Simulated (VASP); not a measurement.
# InAg3 (Pm-3m) in VASP: further runs

One crystal, InAg3, is run at these levels: PBEsol; tasks: single point, relaxation of cell and atoms.

Everything below comes from runs of VASP 6.6.1. Logs are shortened: lines on timing, memory, paths and dates and some standing lists are left out, and cuts for length are marked.

### 1 Starting point

The structure is cubic, space group Pm-3m (No. 221). Conventional cell: a = 4.138 Å, b = 4.138 Å, c = 4.138 Å, α = 90.00°, β = 90.00°, γ = 90.00°. Around In (site symmetry m-3m) lie 12 Ag at 2.93 Å. Ag (site symmetry 4/mmm) is surrounded by 4 In at 2.93 Å and 8 Ag at 2.93 Å.

### 2 Single point, PBEsol

Input file INCAR:

```
  PREC = Accurate
  ENCUT = 520
  EDIFF = 1E-6
  ISMEAR = 0
  SIGMA = 0.1
  LREAL = False
  LASPH = True
  NELM = 60
  ALGO = Fast
  ISIF = 2
  LWAVE = False
  LCHARG = False
  GGA = PS
  NBANDS = 31
```

Input file KPOINTS:

```
regular mesh
0
Gamma
  10 10 10
```

Input file POSCAR:

```
InAg3
1.0
    4.1381661893      0.0000000000      0.0000000000
    0.0000000000      4.1381661893      0.0000000000
    0.0000000000      0.0000000000      4.1381661893
In Ag
1 3
Direct
    0.0000000000      0.0000000000      0.0000000000
    0.0000000000      0.5000000000      0.5000000000
    0.5000000000      0.0000000000      0.5000000000
    0.5000000000      0.5000000000      0.0000000000
```

Potentials or basis: VASP PAW PBE potentials, release 64 (In_d, Ag).

Launch:

```bash
$ cat potpaw_PBE.64/In_d/POTCAR potpaw_PBE.64/Ag/POTCAR > POTCAR
$ mpirun -np 1 vasp_std > vasp.out
```

OUTCAR:

```text
PREC = Accurate
   ENCUT = 520
   EDIFF = 1E-6
   ISMEAR = 0
   LREAL = False
   LASPH = True
   NELM = 60
   ISIF = 2
   GGA = PS

 ion  position               nearest neighbor table
   1  0.000  0.000  0.000-   2 2.93   3 2.93   4 2.93   2 2.93   3 2.93   2 2.93   4 2.93   2 2.93
                             3 2.93   4 2.93   3 2.93   4 2.93
   2  0.000  0.500  0.500-   1 2.93   3 2.93   4 2.93   1 2.93   4 2.93   1 2.93   3 2.93   1 2.93
                             3 2.93   4 2.93   4 2.93   3 2.93
   3  0.500  0.000  0.500-   1 2.93   2 2.93   4 2.93   1 2.93   4 2.93   2 2.93   4 2.93   4 2.93
                             1 2.93   2 2.93   1 2.93   2 2.93
   4  0.500  0.500  0.000-   1 2.93   2 2.93   3 2.93   2 2.93   3 2.93   1 2.93   3 2.93   3 2.93
                             1 2.93   2 2.93   2 2.93   1 2.93

  LATTYP: Found a simple cubic cell.
 ALAT       =     4.1381661893

  Lattice vectors:

 A1 = (   4.1381661893,   0.0000000000,   0.0000000000)
 A2 = (   0.0000000000,   4.1381661893,   0.0000000000)
 A3 = (   0.0000000000,   0.0000000000,   4.1381661893)

Analysis of symmetry for initial positions (statically):
=====================================================================
 Subroutine PRICEL returns:
 Original cell was already a primitive cell.

 Routine SETGRP: Setting up the symmetry group for a
 simple cubic supercell.

 Subroutine GETGRP returns: Found 48 space group operations
 (whereof 48 operations were pure point group operations)
 out of a pool of 48 trial point group operations.

The static configuration has the point symmetry O_h .

Analysis of symmetry for dynamics (positions and initial velocities):
=====================================================================
 Subroutine PRICEL returns:
 Original cell was already a primitive cell.

 Routine SETGRP: Setting up the symmetry group for a
 simple cubic supercell.

 Subroutine GETGRP returns: Found 48 space group operations
 (whereof 48 operations were pure point group operations)
 out of a pool of 48 trial point group operations.

The dynamic configuration has the point symmetry O_h .

 Subroutine INISYM returns: Found 48 space group operations
 (whereof 48 operations are pure point group operations),
 and found     1 'primitive' translations

----------------------------------------------------------------------------------------

                                     Primitive cell

  volume of cell :      70.8637

  direct lattice vectors                    reciprocal lattice vectors
     4.138166189  0.000000000  0.000000000     0.241652934  0.000000000  0.000000000
     0.000000000  4.138166189  0.000000000     0.000000000  0.241652934  0.000000000
     0.000000000  0.000000000  4.138166189     0.000000000  0.000000000  0.241652934

  length of vectors
     4.138166189  4.138166189  4.138166189     0.241652934  0.241652934  0.241652934

  position of ions in fractional coordinates (direct lattice)
     0.000000000  0.000000000  0.000000000
     0.000000000  0.500000000  0.500000000
     0.500000000  0.000000000  0.500000000
     0.500000000  0.500000000  0.000000000

  ion indices of the primitive-cell ions
   primitive index   ion index
                 1           1
                 2           2
                 3           3
                 4           4

----------------------------------------------------------------------------------------

 KPOINTS: regular mesh

Automatic generation of k-mesh.
 Grid dimensions read from file:
 generate k-points for:   10   10   10

 Generating k-lattice:

  Cartesian coordinates                     Fractional coordinates (reciprocal lattice)
     0.024165293  0.000000000  0.000000000     0.100000000  0.000000000  0.000000000
     0.000000000  0.024165293  0.000000000     0.000000000  0.100000000  0.000000000
     0.000000000  0.000000000  0.024165293     0.000000000  0.000000000  0.100000000

  Length of vectors
     0.024165293  0.024165293  0.024165293

  Shift w.r.t. Gamma in fractional coordinates (k-lattice)
     0.000000000  0.000000000  0.000000000

 Subroutine IBZKPT returns following result:
 ===========================================

 Found     56 irreducible k-points:

 Following reciprocal coordinates:
            Coordinates               Weight
  0.000000  0.000000  0.000000      1.000000
  0.100000  0.000000  0.000000      6.000000
  0.200000  0.000000  0.000000      6.000000
  0.300000  0.000000  0.000000      6.000000
  0.400000  0.000000  0.000000      6.000000
  0.500000  0.000000  0.000000      3.000000
[... 16 lines left out ...]
  0.200000  0.100000  0.100000     24.000000
  0.300000  0.100000  0.100000     24.000000
 [... further k-points ...]
   k-points           NKPTS =     56   k-points in BZ     NKDIM =     56   number of bands    NBANDS=     31
   number of dos      NEDOS =    301   number of ions     NIONS =      4
   total plane-waves  NPLWV =  32768
   dimension x,y,z NGX =    32 NGY =   32 NGZ =   32
   dimension x,y,z NGXF=    64 NGYF=   64 NGZF=   64
   ions per type =               1   3
   NGX,Y,Z   is equivalent  to a cutoff of  12.86, 12.86, 12.86 a.u.
   NGXF,Y,Z  is equivalent  to a cutoff of  25.71, 25.71, 25.71 a.u.
 SYSTEM =  unknown system
   PREC   = accura    normal or accurate (medium, high low for compatibility)
   ISTART =      0    job   : 0-new  1-cont  2-samecut
   ICHARG =      2    charge: 1-file 2-atom 10-const
   ISPIN  =      1    spin polarized calculation?
   LNONCOLLINEAR =      F non collinear calculations
   LSORBIT =      F    spin-orbit coupling
   LASPH  =      T    aspherical Exc in radial PAW
   ENCUT  =  520.0 eV  38.22 Ry    6.18 a.u.   7.69  7.69  7.69*2*pi/ulx,y,z
   NELM   =     60;   NELMIN=  2; NELMDL= -5     # of ELM steps
   EDIFF  = 0.1E-05   stopping-criterion for ELM
   LREAL  =      F    real-space projection
   EDIFFG = 0.1E-04   stopping-criterion for IOM
   NSW    =      0    number of steps for IOM
   IBRION =     -1    ionic relax: 0-MD 1-quasi-New 2-CG
   NFREE  =      0    steps in history (QN), initial steepest desc. (CG)
   ISIF   =      2    stress and relaxation
   ISYM   =      2    0-nonsym 1-usesym 2-fastsym
   POTIM  = 0.5000    time-step for ionic-motion
   TEBEG  =    0.0;   TEEND  =   0.0 temperature during run
   PSTRESS=    0.0 pullay stress
   NELECT =      46.0000    total number of electrons
   NUPDOWN=      -1.0000    fix difference up-down
   EMIN   =  10.00;   EMAX   =-10.00  energy-range for DOS
   EFERMI =   0.00;   METHOD = LEGACY
   ISMEAR =     0;   SIGMA  =   0.10  broadening in eV -4-tet -1-fermi 0-gaus
   EFERMI_NEDOS =   21; number of points for ismear=-14 and -15
   IALGO  =     68    algorithm
   IMIX   =      4    mixing-type and parameters
     AMIX     =   0.40;   BMIX     =  1.00
     AMIX_MAG =   1.60;   BMIX_MAG =  1.00
  volume/ion in A,a.u.               =      17.72       119.55
  Fermi-wavevector in a.u.,A,eV,Ry     =   1.417488  2.678665 27.337824  2.009273
  Thomas-Fermi vector in A             =   2.538713
   LORBIT       =      0    0 simple, 1 ext, 2 COOP (PROOUT), +10 PAW based schemes
   GGA     = PS    functional components
   LHFCALC =     F    Hartree Fock is set to
   AEXX    =    0.0000 exact exchange contribution
   IVDW    =     0    specifies the selected vdW correction
   LEPSILON=     F    determine dielectric tensor
   LRPA    =     F    only Hartree local field effects (RPA)
 non-spin polarized calculation
 RMM-DIIS sequential band-by-band and
 Gauss-broadening in eV      SIGMA  =   0.10
  energy-cutoff  :      520.00
  volume of cell :       70.86
 maximum number of plane-waves:      1935
 NGX is ok and might be reduce to    32
   NGX = 15   NGY = 15   NGZ = 15

 number of electron      45.9999997 magnetization

 Free energy of the ion-electron system (eV)
  ---------------------------------------------------
  ext. energy  EPLUGINS =         0.00000000
  ---------------------------------------------------
  free energy    TOTEN  =       -13.15874571 eV

  energy without entropy =      -13.15409246  energy(sigma->0) =      -13.15641909

 E-fermi :   9.2630     XC(G=0): -12.2625

 val. band max:        9.2540898533   @ k =   0.2000   0.1000   0.1000
 cond. band min:       9.2715778165   @ k =   0.5000   0.3000   0.3000
 fundamental gap:      0.0174879633
 Fermi energy:         9.2630187425

 k-point     1 :       0.0000    0.0000    0.0000
  band No.  band energies     occupation
      1      -5.4884      2.00000
      2      -5.4884      2.00000
      3      -5.4502      2.00000
      4      -5.4502      2.00000
      5      -5.4502      2.00000
      6      -0.2587      2.00000
[... 23 lines left out ...]
     30      17.3912      0.00000
     31      18.5412      0.00000

 k-point     2 :       0.1000    0.0000    0.0000
  band No.  band energies     occupation
      1      -5.4858      2.00000
      2      -5.4801      2.00000
      3      -5.4495      2.00000
      4      -5.4482      2.00000
      5      -5.4482      2.00000
      6      -0.1627      2.00000
[... 23 lines left out ...]
     30      17.2600      0.00000
     31      18.1338      0.00000

 k-point     3 :       0.2000    0.0000    0.0000
  band No.  band energies     occupation
      1      -5.4790      2.00000
      2      -5.4586      2.00000
      3      -5.4476      2.00000
      4      -5.4430      2.00000
      5      -5.4430      2.00000
      6       0.1207      2.00000
[... 23 lines left out ...]
     30      16.8189      0.00000
     31      17.2632      0.00000

 k-point     4 :       0.3000    0.0000    0.0000
  band No.  band energies     occupation
      1      -5.4707      2.00000
      2      -5.4452      2.00000
      3      -5.4365      2.00000
      4      -5.4365      2.00000
      5      -5.4318      2.00000
      6       0.5735      2.00000
[... 23 lines left out ...]
     30      16.3590      0.00000
     31      18.3421      0.00000

 k-point     5 :       0.4000    0.0000    0.0000
  band No.  band energies     occupation
      1      -5.4640      2.00000
      2      -5.4433      2.00000
      3      -5.4312      2.00000
      4      -5.4312      2.00000
      5      -5.4102      2.00000
      6       1.1393      2.00000
[... 23 lines left out ...]
     30      15.6596      0.00000
     31      20.4175      0.00000
[... 542 lines left out ...]
     30      16.6667      0.00000
     31      17.3350      0.00000

 k-point    22 :       0.1000    0.1000    0.1000
  band No.  band energies     occupation
      1      -5.4732      2.00000
      2      -5.4732      2.00000
      3      -5.4461      2.00000
      4      -5.4461      2.00000
      5      -5.4453      2.00000
      6       0.0260      2.00000
[... 23 lines left out ...]
     30      16.8085      0.00000
     31      18.2795      0.00000

 k-point    23 :       0.2000    0.1000    0.1000
  band No.  band energies     occupation
      1      -5.4685      2.00000
      2      -5.4543      2.00000
      3      -5.4433      2.00000
      4      -5.4415      2.00000
      5      -5.4411      2.00000
      6       0.3020      2.00000
[... 23 lines left out ...]
     30      17.1860      0.00000
     31      18.2772      0.00000

 k-point    24 :       0.3000    0.1000    0.1000
  band No.  band energies     occupation
      1      -5.4616      2.00000
      2      -5.4441      2.00000
      3      -5.4386      2.00000
      4      -5.4371      2.00000
      5      -5.4238      2.00000
      6       0.7390      2.00000
[... 23 lines left out ...]
     30      17.8201      0.00000
     31      17.8609      0.00000

 [... further k-points ...]

------------------------ aborting loop because EDIFF is reached ----------------------------------------

  FORCE on cell =-STRESS in cart. coord.  units (eV):
  Direction    XX          YY          ZZ          XY          YZ          ZX
  --------------------------------------------------------------------------------------
  -------------------------------------------------------------------------------------
  Total       -0.0595891     -0.0595891     -0.0595891     -0.0000000     -0.0000000      0.0000000
  in kB       -1.3472677     -1.3472677     -1.3472677     -0.0000000     -0.0000000      0.0000000
  external PRESSURE =      -1.3472677 kB  Pullay stress =       0.0000000 kB

 VOLUME and BASIS-vectors are now :
 -----------------------------------------------------------------------------
  energy-cutoff  :      520.00
  volume of cell :       70.86
      direct lattice vectors                 reciprocal lattice vectors
     4.138166189  0.000000000  0.000000000     0.241652934  0.000000000  0.000000000
     0.000000000  4.138166189  0.000000000     0.000000000  0.241652934  0.000000000
     0.000000000  0.000000000  4.138166189     0.000000000  0.000000000  0.241652934

 POSITION                                       TOTAL-FORCE (eV/Angst)
 -----------------------------------------------------------------------------------
      0.00000      0.00000      0.00000         0.000000      0.000000      0.000000
      0.00000      2.06908      2.06908         0.000000      0.000000      0.000000
      2.06908      0.00000      2.06908         0.000000      0.000000      0.000000
      2.06908      2.06908      0.00000         0.000000      0.000000      0.000000
 -----------------------------------------------------------------------------------
    total drift:                                0.000000     -0.000000     -0.000000

  FREE ENERGIE OF THE ION-ELECTRON SYSTEM (eV)
  ---------------------------------------------------
  free  energy   TOTEN  =       -13.1587457124 eV

  energy  without entropy=      -13.1540924640  energy(sigma->0) =      -13.15641909
```

It took 2.2 min on 1 thread of AMD EPYC 7R43 (Zen 3), shared host; peak memory 0.21 GiB.

What came out:

```
Free energy            : -13.1587 eV
Pressure               : -0.1 GPa
Band gap on the k mesh : none (metal or under the smearing width)
```

Caveat: the PAW data sets were made with another functional, which shifts forces and pressure a little.

### 3 Single point, PBEsol (cell and atoms relaxed tightly for response)

Input file INCAR:

```
  ALGO = Fast
  EDIFF = 1E-7
  ENCUT = 520
  GGA = PS
  ISIF = 2
  ISMEAR = -1
  LASPH = T
  LCHARG = T
  LELF = T
  LREAL = F
  LVHAR = T
  LWAVE = F
  NBANDS = 31
  NELM = 100
  PREC = Accurate
  SIGMA = 0.15
```

Input file KPOINTS:

```
k-points
0
Gamma
  10 10 10
```

Input file POSCAR:

```
InAg3
1.0
    4.1401279828      0.0000000000      0.0000000000
    0.0000000000      4.1401279828      0.0000000000
    0.0000000000      0.0000000000      4.1401279828
In Ag
1 3
Direct
    0.0000000000      0.0000000000      0.0000000000
    0.0000000000      0.5000000000      0.5000000000
    0.5000000000      0.0000000000      0.5000000000
    0.5000000000      0.5000000000      0.0000000000
```

Potentials or basis: VASP PAW PBE potentials, release 64 (In_d, Ag).

Launch:

```bash
$ cat potpaw_PBE.64/In_d/POTCAR potpaw_PBE.64/Ag/POTCAR > POTCAR
$ mpirun -np 1 vasp_std > vasp.out
```

It took 3.3 min on 1 thread of AMD EPYC 7R43 (Zen 3), shared host; peak memory 0.21 GiB.

The run converged. Its results:

* Free energy: -13.1954 eV
* Pressure: -0.1 GPa
* Band gap on the k mesh: none (metal or under the smearing width)

Levels at points of the mesh, in eV from the Fermi level:
```
           k point  band 19  band 20  band 21  band 22  band 23  band 24  band 25  band 26  band 27  band 28
(0.00, 0.00, 0.00)    -3.29    -3.29    -3.29    -0.28    -0.28    -0.28     3.08     4.78     4.78     8.14
(0.50, 0.00, 0.00)    -4.35    -4.31    -3.89    -3.29     3.26     3.26     3.42     4.31     4.31     5.70
(0.50, 0.50, 0.00)    -4.35    -4.22    -3.14    -2.58    -1.71    -1.71     5.61     5.61     7.01     7.01
(0.50, 0.50, 0.50)    -3.51    -3.51    -2.39    -2.39    -2.39    -0.87    -0.38     1.96     1.96     1.96
```

Caveat: the PAW data sets were made with another functional, which shifts forces and pressure a little.

(Part 1 of 2 ends here.)
